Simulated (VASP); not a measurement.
# Rb3NaH4 (P1) in VASP: notebook, part 2 of 2

VASP 6.6.1. Earlier steps stand in the parts before.

### Step 3. Single point, PBEsol (dynamics (nvt nose hoover) at 2600 K, volume x 1.1, from the last frame before)

Contents of INCAR:

```
SYSTEM = Rb3NaH4
PREC = Accurate
ENCUT = 520
EDIFF = 1E-7
ISMEAR = -1
SIGMA = 0.2241
LREAL = Auto
LASPH = .TRUE.
NELM = 100
ALGO = Normal
ISIF = 2
LWAVE = .FALSE.
LCHARG = .FALSE.
GGA = PS
NBANDS = 52
```

Contents of KPOINTS:

```
Automatic mesh
0
Gamma
  2 2 2
  0.5 0.5 0.5
```

Contents of POSCAR:

```
Rb3NaH4
1.0
   -6.0326769954      6.0326769954      0.0000000000
    0.0000000000      6.0326769954     -6.0326769954
   -6.0326769954      0.0000000000     -6.0326769954
Rb Na H
6 2 8
Direct
    0.7692921407      0.2390373297      0.2573280488
    0.2282445258      0.7550778043      0.7579665716
    0.7510041568      0.7382990177      0.2555629120
    0.2578061947      0.2505916530      0.7458416062
    0.2522277425      0.7628963897      0.2265565521
    0.7407996489      0.2580676872      0.7610370990
    0.7229143883      0.7187817288      0.7601326913
    0.2647890814      0.2638278166      0.2211427864
    0.4882644972      0.0216318560      0.0349811535
    0.1642285010      0.4256688203      0.4647504751
    0.5378816075      0.4599816967      0.0364932517
   -0.0043863611      0.1601185511      0.4376956535
    0.0950175188      0.4835970834      0.0477066815
    0.5908782291     -0.1059865298      0.6154552121
    0.4615656535      0.6062042610      0.4722108447
    0.0000451707      0.0088114282     -0.0462203596
```

Potentials or basis: VASP PAW PBE potentials, release 64 (Rb_sv, Na_pv, H).

On the command line:

```
cat potpaw_PBE.64/Rb_sv/POTCAR potpaw_PBE.64/Na_pv/POTCAR potpaw_PBE.64/H/POTCAR > POTCAR
mpirun -np 1 vasp_std > vasp.out
```

OUTCAR:

```text
SYSTEM = Rb3NaH4
   PREC = Accurate
   ENCUT = 520
   EDIFF = 1E-7
   ISMEAR = -1
   LREAL = Auto
   LASPH = .TRUE.
   NELM = 100
   ISIF = 2
   GGA = PS

 ion  position               nearest neighbor table
   1  0.769  0.239  0.257-  12 2.68  11 2.73  16 3.25  14 3.34   5 4.10   3 4.18   8 4.19   7 4.20
                             6 4.26   4 4.27   4 4.27   6 4.28   3 4.36   5 4.45   2 5.79
   2  0.228  0.755  0.758-  13 2.62  15 2.69  16 2.72  14 3.30   8 4.08   7 4.08   5 4.14   3 4.16
                             6 4.23   4 4.23   4 4.31   6 4.31   3 4.38   5 4.40   1 5.79
   3  0.751  0.738  0.256-  15 2.63   9 2.94  13 2.96  16 3.16  14 3.34   7 4.11   2 4.16   1 4.18
                             6 4.21   8 4.22   5 4.26   5 4.28   6 4.33   1 4.36   2 4.38
   4  0.258  0.251  0.746-  10 2.40  16 3.04   9 3.16  14 3.19   5 4.13   8 4.14   6 4.22   2 4.23
                             1 4.27   1 4.27   7 4.27   2 4.31   6 4.32   5 4.40
   5  0.252  0.763  0.227-  10 2.79  15 2.81   9 3.02  11 3.03  16 3.17   7 4.01   1 4.10   4 4.13
                             2 4.14   8 4.23   3 4.26   3 4.28   4 4.40   2 4.40   1 4.45
   6  0.741  0.258  0.761-  12 2.74  16 2.75  11 2.91   9 2.96   7 3.85   8 3.99   3 4.21   4 4.22
                             2 4.23   1 4.26   1 4.28   2 4.31   4 4.32   3 4.33
   7  0.723  0.719  0.760-  14 1.70   6 3.85   5 4.01   2 4.08   3 4.11   1 4.20   4 4.27
   8  0.265  0.264  0.221-   6 3.99   2 4.08   4 4.14   1 4.19   3 4.22   5 4.23
   9  0.488  0.022  0.035-   3 2.94   6 2.96   5 3.02   4 3.16
  10  0.164  0.426  0.465-   4 2.40   5 2.79
  11  0.538  0.460  0.036-   1 2.73   6 2.91   5 3.03
  12  0.996  0.160  0.438-   1 2.68   6 2.74
  13  0.095  0.484  0.048-   2 2.62   3 2.96
  14  0.591  0.894  0.615-   7 1.70   4 3.19   2 3.30   3 3.34   1 3.34
  15  0.462  0.606  0.472-   3 2.63   2 2.69   5 2.81
  16  0.000  0.009  0.954-   2 2.72   6 2.75   4 3.04   3 3.16   5 3.17   1 3.25

  LATTYP: Found a face centered cubic cell.
 ALAT       =    12.0653539908

  Lattice vectors:

 A1 = (  -6.0326769954,   6.0326769954,   0.0000000000)
 A2 = (   0.0000000000,   6.0326769954,  -6.0326769954)
 A3 = (  -6.0326769954,   0.0000000000,  -6.0326769954)

Analysis of symmetry for initial positions (statically):
=====================================================================
 Subroutine PRICEL returns:
 Original cell was already a primitive cell.

 Routine SETGRP: Setting up the symmetry group for a
 face centered cubic supercell.

 Subroutine GETGRP returns: Found  1 space group operations
 (whereof  1 operations were pure point group operations)
 out of a pool of 48 trial point group operations.

The static configuration has the point symmetry C_1 .

Analysis of symmetry for dynamics (positions and initial velocities):
=====================================================================
 Subroutine PRICEL returns:
 Original cell was already a primitive cell.

 Routine SETGRP: Setting up the symmetry group for a
 face centered cubic supercell.

 Subroutine GETGRP returns: Found  1 space group operations
 (whereof  1 operations were pure point group operations)
 out of a pool of 48 trial point group operations.

The dynamic configuration has the point symmetry C_1 .

 Subroutine INISYM returns: Found  1 space group operations
 (whereof  1 operations are pure point group operations),
[... 84 lines left out ...]
  0.000000  0.250000  0.000000      2.000000
 -0.250000  0.250000  0.250000      2.000000
  0.250000 -0.250000  0.250000      2.000000
[... 8 lines left out ...]
  0.000000  0.250000  0.500000      2.000000
  0.500000  0.250000  0.000000      2.000000
   k-points           NKPTS =     16   k-points in BZ     NKDIM =     16   number of bands    NBANDS=     52
   number of dos      NEDOS =    301   number of ions     NIONS =     16
   total plane-waves  NPLWV = 262144
   dimension x,y,z NGX =    64 NGY =   64 NGZ =   64
   dimension x,y,z NGXF=   128 NGYF=  128 NGZF=  128
   ions per type =               6   2   8
   NGX,Y,Z   is equivalent  to a cutoff of  12.47, 12.47, 12.47 a.u.
   NGXF,Y,Z  is equivalent  to a cutoff of  24.94, 24.94, 24.94 a.u.
 SYSTEM =  Rb3NaH4
   PREC   = accura    normal or accurate (medium, high low for compatibility)
   ISTART =      0    job   : 0-new  1-cont  2-samecut
   ICHARG =      2    charge: 1-file 2-atom 10-const
   ISPIN  =      1    spin polarized calculation?
   LNONCOLLINEAR =      F non collinear calculations
   LSORBIT =      F    spin-orbit coupling
   LASPH  =      T    aspherical Exc in radial PAW
   ENCUT  =  520.0 eV  38.22 Ry    6.18 a.u.  15.86 15.86 15.86*2*pi/ulx,y,z
   NELM   =    100;   NELMIN=  2; NELMDL= -5     # of ELM steps
   EDIFF  = 0.1E-06   stopping-criterion for ELM
   LREAL  =      T    real-space projection
   EDIFFG = 0.1E-05   stopping-criterion for IOM
   NSW    =      0    number of steps for IOM
   IBRION =     -1    ionic relax: 0-MD 1-quasi-New 2-CG
   NFREE  =      0    steps in history (QN), initial steepest desc. (CG)
   ISIF   =      2    stress and relaxation
   ISYM   =      2    0-nonsym 1-usesym 2-fastsym
   POTIM  = 0.5000    time-step for ionic-motion
   TEBEG  =    0.0;   TEEND  =   0.0 temperature during run
   PSTRESS=    0.0 pullay stress
   NELECT =      76.0000    total number of electrons
   NUPDOWN=      -1.0000    fix difference up-down
   EMIN   =  10.00;   EMAX   =-10.00  energy-range for DOS
   EFERMI =   0.00;   METHOD = LEGACY
   ISMEAR =    -1;   SIGMA  =   0.22  broadening in eV -4-tet -1-fermi 0-gaus
   EFERMI_NEDOS =   21; number of points for ismear=-14 and -15
   IALGO  =     38    algorithm
   IMIX   =      4    mixing-type and parameters
     AMIX     =   0.40;   BMIX     =  1.00
     AMIX_MAG =   1.60;   BMIX_MAG =  1.00
  volume/ion in A,a.u.               =      27.44       185.20
  Fermi-wavevector in a.u.,A,eV,Ry     =   0.912345  1.724083 11.325138  0.832374
  Thomas-Fermi vector in A             =   2.036730
   LORBIT       =      0    0 simple, 1 ext, 2 COOP (PROOUT), +10 PAW based schemes
   GGA     = PS    functional components
   LHFCALC =     F    Hartree Fock is set to
   AEXX    =    0.0000 exact exchange contribution
   IVDW    =     0    specifies the selected vdW correction
   LEPSILON=     F    determine dielectric tensor
   LRPA    =     F    only Hartree local field effects (RPA)
 non-spin polarized calculation
  energy-cutoff  :      520.00
  volume of cell :      439.10
 maximum number of plane-waves:     11841
   NGX = 31   NGY = 31   NGZ = 31

 number of electron      76.0000001 magnetization

 Free energy of the ion-electron system (eV)
  ---------------------------------------------------
  ext. energy  EPLUGINS =         0.00000000
  ---------------------------------------------------
  free energy    TOTEN  =       -35.52480417 eV

  energy without entropy =      -35.47634398  energy(sigma->0) =      -35.50057408

 E-fermi :  -0.0323     XC(G=0):  -6.7990

 val. band max:       -1.1588424502   @ k =   0.5000   0.5000   0.2500
 cond. band min:       0.8562407974   @ k =   0.2500   0.0000   0.0000
 fundamental gap:      2.0150832476
 Fermi energy:        -0.0323143197

 k-point     1 :       0.2500    0.2500    0.2500
  band No.  band energies     occupation
      1     -27.7234      2.00000
      2     -27.5493      2.00000
      3     -27.4908      2.00000
      4     -27.4413      2.00000
      5     -27.4166      2.00000
      6     -27.3242      2.00000
[... 837 lines left out ...]
     49       3.7681      0.00000
     50       3.8267      0.00000
 [bands above 50 left out]

------------------------ aborting loop because EDIFF is reached ----------------------------------------

  FORCE on cell =-STRESS in cart. coord.  units (eV):
  Direction    XX          YY          ZZ          XY          YZ          ZX
  --------------------------------------------------------------------------------------
  -------------------------------------------------------------------------------------
  Total        3.3817914     -1.7638570     -2.7527429      1.2275640      0.1219995      0.6953127
  in kB       12.3394891     -6.4359660    -10.0442154      4.4791387      0.4451521      2.5370588
  external PRESSURE =      -1.3802308 kB  Pullay stress =       0.0000000 kB

 VOLUME and BASIS-vectors are now :
 -----------------------------------------------------------------------------
  energy-cutoff  :      520.00
  volume of cell :      439.10
      direct lattice vectors                 reciprocal lattice vectors
    -6.032676995  6.032676995  0.000000000    -0.082881945  0.082881945  0.082881945
     0.000000000  6.032676995 -6.032676995     0.082881945  0.082881945 -0.082881945
    -6.032676995  0.000000000 -6.032676995    -0.082881945 -0.082881945 -0.082881945

 POSITION                                       TOTAL-FORCE (eV/Angst)
 -----------------------------------------------------------------------------------
     -6.19327      6.08293     -2.99441        -0.009352     -0.079977     -0.059022
     -5.94949      5.93207     -9.12771         0.039182      0.360911     -0.015549
     -6.07229      8.98448     -5.99565        -0.089117      0.221087      0.044810
     -6.05468      3.06700     -6.01116        -0.672140     -0.075655     -0.072388
     -2.88835      6.12392     -5.96905        -0.092027      0.056957      0.069951
     -9.06010      6.02584     -6.14793         0.080791     -0.030364      0.049586
[... 8 lines left out ...]
     -5.63317      6.44151     -6.50573        -0.213051     -0.275451      0.248574
     -5.75412      0.05343     -5.80700        -0.265423      0.013574     -0.341137
 -----------------------------------------------------------------------------------
    total drift:                               -0.000146      0.000185     -0.000513

  FREE ENERGIE OF THE ION-ELECTRON SYSTEM (eV)
  ---------------------------------------------------
  free  energy   TOTEN  =       -35.5248041723 eV

  energy  without entropy=      -35.4763439808  energy(sigma->0) =      -35.50057408
```

It took 6.7 min on 1 thread of Intel Xeon 6975P-C (Granite Rapids), shared host; peak memory 0.67 GiB.

Results:

```
Free energy            : -35.5248 eV
Pressure               : -0.1 GPa
Largest force          : 1.915 eV/Å
Band gap on the k mesh : 2.02 eV, indirect (least direct gap 2.09 eV)
```

Forces on the atoms (eV/Å):
```
Rb  -0.009 -0.080 -0.059
Rb   0.039  0.361 -0.016
Rb  -0.089  0.221  0.045
Rb  -0.672 -0.076 -0.072
Rb  -0.092  0.057  0.070
Rb   0.081 -0.030  0.050
Na  -1.752 -0.532 -0.006
Na  -0.040 -0.131 -0.222
H    0.005  0.045  0.008
H    0.675 -0.018 -0.044
H    0.183  0.420  0.052
H   -0.243 -0.194  0.250
H    0.525 -0.199  0.110
H    1.868  0.417 -0.074
H   -0.213 -0.275  0.249
H   -0.265  0.014 -0.341
```

Caveat: the PAW data sets were made with another functional, which shifts forces and pressure a little. A k mesh can miss the band edges.

### Step 4. Single point, PBEsol (dynamics (nvt nose hoover) at 2600 K, volume x 1.1, from the last frame before)

Contents of INCAR:

```
SYSTEM = Rb3NaH4
PREC = Accurate ; ENCUT = 520
EDIFF = 1E-6 ; ISMEAR = -1
SIGMA = 0.2241 ; LREAL = Auto
LASPH = .True. ; NELM = 100
ALGO = Normal ; ISIF = 2
LWAVE = .False. ; LCHARG = .False.
GGA = PS ; NBANDS = 52
```

KPOINTS is that of step 3.

Contents of POSCAR:

```
Rb3NaH4
1.0
   -6.0326769954      6.0326769954      0.0000000000
    0.0000000000      6.0326769954     -6.0326769954
   -6.0326769954      0.0000000000     -6.0326769954
Rb Na H
6 2 8
Direct
    0.7782239963      0.2339165517      0.2608344523
    0.2182652910      0.7577105493      0.7614520061
    0.7516704447      0.7328888988      0.2580700079
    0.2617782290      0.2504897082      0.7443331548
    0.2533879240      0.7688803003      0.2155869610
    0.7364791789      0.2618446174      0.7661210775
    0.7114038267      0.7010442467      0.7683617909
    0.2707705056      0.2705858446      0.2083827795
    0.4854852170      0.0333655358      0.0489282785
    0.1982660436      0.4271654196      0.4210019867
    0.5702148487      0.4687700008      0.0207345761
    0.0136508220      0.1980793934      0.4155253135
    0.1099119015      0.4800165834      0.0531788790
    0.5945279356     -0.0806391591      0.5943770904
    0.4551180184      0.6167107907      0.4708218262
   -0.0040921302      0.0176645460     -0.0366169944
```

On the command line:

```
cat potpaw_PBE.64/Rb_sv/POTCAR potpaw_PBE.64/Na_pv/POTCAR potpaw_PBE.64/H/POTCAR > POTCAR
mpirun -np 1 vasp_std > vasp.out
```

Run time: 7.3 min. Hardware: 1 thread of Intel Xeon 6975P-C (Granite Rapids), shared host; peak memory 0.66 GiB.

It converged, with:

- Free energy: -35.5826 eV
- Pressure: -0.1 GPa
- Largest force: 0.943 eV/Å
- Band gap on the k mesh: 1.84 eV, indirect (least direct gap 1.88 eV)

Forces on the atoms (eV/Å):
```
Rb   0.006 -0.112 -0.088
Rb   0.153  0.449 -0.047
Rb  -0.095  0.259  0.059
Rb  -0.245  0.023  0.032
Rb  -0.188  0.094  0.047
Rb   0.050 -0.060  0.182
Na  -0.677 -0.398 -0.117
Na  -0.509 -0.135 -0.188
H    0.073  0.056  0.104
H    0.190 -0.075 -0.171
H    0.262  0.509  0.043
H   -0.143 -0.584  0.063
H    0.937 -0.052  0.093
H    0.656  0.306  0.000
H   -0.241 -0.310  0.193
H   -0.231  0.033 -0.207
```

Stress tensor (GPa, compression positive):
```
 0.52  0.45  0.21
 0.45 -0.07  0.01
 0.21  0.01 -0.86
```

Levels at points of the mesh, in eV from the valence-band top:
```tsv
k point	band 34	band 35	band 36	band 37	band 38	band 39	band 40	band 41	band 42	band 43
(0.25, 0.25, 0.25)	-1.07	-0.75	-0.52	-0.30	-0.03	1.87	2.69	2.87	3.01	3.49
```

Caveat: the PAW data sets were made with another functional, which shifts forces and pressure a little. A k mesh can miss the band edges.
